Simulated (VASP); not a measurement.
# Li (I4/mmm) in VASP: notebook

The runs below take Li through single point, with PBEsol.

Everything below comes from runs of VASP 6.6.1. Logs are shortened: lines on timing, memory, paths and dates and some standing lists are left out, and cuts for length are marked.

**1. The crystal as given**

Symmetry: I4/mmm, No. 139, tetragonal system. Conventional cell: a = 3.294 Å, b = 3.294 Å, c = 3.952 Å, α = 90.00°, β = 90.00°, γ = 90.00°. Around Li (site symmetry 4/mmm) lie 12 Li at 3.05 to 3.29 Å.

This isn't the form of Li at room conditions, which is bcc.

**2. Single point, PBEsol**

Contents of INCAR:

```
SYSTEM = Li
PREC = Accurate
ENCUT = 520
EDIFF = 1E-6
ISMEAR = 0
SIGMA = 0.15
LREAL = .FALSE.
LASPH = .TRUE.
NELM = 100
ALGO = Normal
ISIF = 2
LWAVE = .FALSE.
LCHARG = .FALSE.
GGA = PS
NBANDS = 8
```

Contents of KPOINTS:

```
regular mesh
0
G
  22 22 22
  0 0 0
```

Contents of POSCAR:

```
Li
1.0
   -1.6468130505      1.6468130505      1.9761756607
    1.6468130505     -1.6468130505      1.9761756607
    1.6468130505      1.6468130505     -1.9761756607
Li
1
Direct
    0.0000000000      0.0000000000      0.0000000000
```

Potentials or basis: VASP PAW PBE potentials, release 64 (Li_sv).

Run with:

```console
$ cat potpaw_PBE.64/Li_sv/POTCAR > POTCAR
$ mpirun -np 1 vasp_std > vasp.out
```

OUTCAR:

```text
SYSTEM = Li
   PREC = Accurate
   ENCUT = 520
   EDIFF = 1E-6
   ISMEAR = 0
   LREAL = .FALSE.
   LASPH = .TRUE.
   NELM = 100
   ISIF = 2
   GGA = PS

 ion  position               nearest neighbor table
   1  0.000  0.000  0.000-

  LATTYP: Found a body centered tetragonal cell.
 ALAT       =     3.2936261010
 C/A-ratio  =     1.2000000001

  Lattice vectors:

 A1 = (  -1.6468130505,   1.6468130505,   1.9761756607)
 A2 = (   1.6468130505,  -1.6468130505,   1.9761756607)
 A3 = (   1.6468130505,   1.6468130505,  -1.9761756607)

Analysis of symmetry for initial positions (statically):
=====================================================================
 Subroutine PRICEL returns:
 Original cell was already a primitive cell.

 Routine SETGRP: Setting up the symmetry group for a
 body centered tetragonal supercell.

 Subroutine GETGRP returns: Found 16 space group operations
 (whereof 16 operations were pure point group operations)
 out of a pool of 16 trial point group operations.

The static configuration has the point symmetry D_4h.

Analysis of symmetry for dynamics (positions and initial velocities):
=====================================================================
 Subroutine PRICEL returns:
 Original cell was already a primitive cell.

 Routine SETGRP: Setting up the symmetry group for a
 body centered tetragonal supercell.

 Subroutine GETGRP returns: Found 16 space group operations
 (whereof 16 operations were pure point group operations)
 out of a pool of 16 trial point group operations.

The dynamic configuration has the point symmetry D_4h.

 Subroutine INISYM returns: Found 16 space group operations
 (whereof 16 operations are pure point group operations),
 and found     1 'primitive' translations

----------------------------------------------------------------------------------------

                                     Primitive cell

  volume of cell :      21.4375

  direct lattice vectors                    reciprocal lattice vectors
    -1.646813051  1.646813051  1.976175661     0.000000000  0.303616734  0.253013945
     1.646813051 -1.646813051  1.976175661     0.303616734  0.000000000  0.253013945
     1.646813051  1.646813051 -1.976175661     0.303616734  0.303616734  0.000000000

  length of vectors
[... 75 lines left out ...]
   LNONCOLLINEAR =      F non collinear calculations
   LSORBIT =      F    spin-orbit coupling
   LASPH  =      T    aspherical Exc in radial PAW
   ENCUT  =  520.0 eV  38.22 Ry    6.18 a.u.   5.68  5.68  5.68*2*pi/ulx,y,z
   NELM   =    100;   NELMIN=  2; NELMDL= -5     # of ELM steps
   EDIFF  = 0.1E-05   stopping-criterion for ELM
   LREAL  =      F    real-space projection
   EDIFFG = 0.1E-04   stopping-criterion for IOM
   NSW    =      0    number of steps for IOM
   IBRION =     -1    ionic relax: 0-MD 1-quasi-New 2-CG
   NFREE  =      0    steps in history (QN), initial steepest desc. (CG)
   ISIF   =      2    stress and relaxation
   ISYM   =      2    0-nonsym 1-usesym 2-fastsym
   POTIM  = 0.5000    time-step for ionic-motion
   TEBEG  =    0.0;   TEEND  =   0.0 temperature during run
   PSTRESS=    0.0 pullay stress
   NELECT =       3.0000    total number of electrons
   NUPDOWN=      -1.0000    fix difference up-down
   EMIN   =  10.00;   EMAX   =-10.00  energy-range for DOS
   EFERMI =   0.00;   METHOD = LEGACY
   ISMEAR =     0;   SIGMA  =   0.15  broadening in eV -4-tet -1-fermi 0-gaus
   EFERMI_NEDOS =   21; number of points for ismear=-14 and -15
   IALGO  =     38    algorithm
   IMIX   =      4    mixing-type and parameters
     AMIX     =   0.40;   BMIX     =  1.00
     AMIX_MAG =   1.60;   BMIX_MAG =  1.00
  volume/ion in A,a.u.               =      21.44       144.67
  Fermi-wavevector in a.u.,A,eV,Ry     =   0.849944  1.606162  9.828924  0.722406
  Thomas-Fermi vector in A             =   1.965845
   LORBIT       =      0    0 simple, 1 ext, 2 COOP (PROOUT), +10 PAW based schemes
   GGA     = PS    functional components
   LHFCALC =     F    Hartree Fock is set to
   AEXX    =    0.0000 exact exchange contribution
   IVDW    =     0    specifies the selected vdW correction
   LEPSILON=     F    determine dielectric tensor
   LRPA    =     F    only Hartree local field effects (RPA)
 non-spin polarized calculation
 Gauss-broadening in eV      SIGMA  =   0.15
  energy-cutoff  :      520.00
  volume of cell :       21.44
 maximum number of plane-waves:       595
   NGX = 11   NGY = 11   NGZ = 11

 number of electron       3.0000001 magnetization

 Free energy of the ion-electron system (eV)
  ---------------------------------------------------
  ext. energy  EPLUGINS =         0.00000000
  ---------------------------------------------------
  free energy    TOTEN  =        -1.96637846 eV

  energy without entropy =       -1.96114105  energy(sigma->0) =       -1.96375976

 E-fermi :   0.4796     XC(G=0):  -6.8824

 val. band max:        0.4698827993   @ k =  -0.3182  -0.3636   0.3182
 cond. band min:       0.4818634876   @ k =  -0.3636   0.3636   0.1818
 fundamental gap:      0.0119806883
 Fermi energy:         0.4796314428

 k-point     1 :       0.0000    0.0000    0.0000
  band No.  band energies     occupation
      1     -45.5362      2.00000
      2      -3.0058      2.00000
      3      14.2134      0.00000
      4      14.4672      0.00000
      5      14.4672      0.00000
      6      18.1869      0.00000
      7      18.1869      0.00000
      8      18.6880      0.00000
[... 243 lines left out ...]
 k-point    24 :      -0.4545    0.0455   -0.0000
  band No.  band energies     occupation
      1     -45.5210      2.00000
      2       0.1694      1.99655
      3       3.8923      0.00000
      4      11.4205      0.00000
      5      12.4818      0.00000
      6      15.4512      0.00000
      7      16.9728      0.00000
      8      19.0810      0.00000

 [... further k-points ...]
[... 5 lines left out ...]
  --------------------------------------------------------------------------------------
  -------------------------------------------------------------------------------------
  Total       -0.1113241     -0.1113241     -0.1027486      0.0000000      0.0000000      0.0000000
  in kB       -8.3200410     -8.3200410     -7.6791355      0.0000000      0.0000000      0.0000000
  external PRESSURE =      -8.1064058 kB  Pullay stress =       0.0000000 kB

 VOLUME and BASIS-vectors are now :
 -----------------------------------------------------------------------------
  energy-cutoff  :      520.00
  volume of cell :       21.44
      direct lattice vectors                 reciprocal lattice vectors
    -1.646813051  1.646813051  1.976175661     0.000000000  0.303616734  0.253013945
     1.646813051 -1.646813051  1.976175661     0.303616734  0.000000000  0.253013945
     1.646813051  1.646813051 -1.976175661     0.303616734  0.303616734  0.000000000

 POSITION                                       TOTAL-FORCE (eV/Angst)
 -----------------------------------------------------------------------------------
      0.00000      0.00000      0.00000        -0.000000      0.000000     -0.000000
 -----------------------------------------------------------------------------------
    total drift:                                0.000000      0.000000     -0.000000

  FREE ENERGIE OF THE ION-ELECTRON SYSTEM (eV)
  ---------------------------------------------------
  free  energy   TOTEN  =        -1.9663784618 eV

  energy  without entropy=       -1.9611410536  energy(sigma->0) =       -1.96375976
```

Run time: 39 s. Hardware: 1 thread of Intel Xeon 6975P-C (Granite Rapids), shared host; peak memory 0.21 GiB.

What came out:

```yaml
Free_energy: -1.9664 eV
Band_gap_on_the_k_mesh: none (metal or under the smearing width)
```

Caveat: the cutoff is under 1.25 times the usual one of these potentials, so pressure, stress and relaxed cells hold a basis-set (Pulay) error; the PAW data sets were made with another functional, which shifts forces and pressure a little.

[end of part 1 of 2]
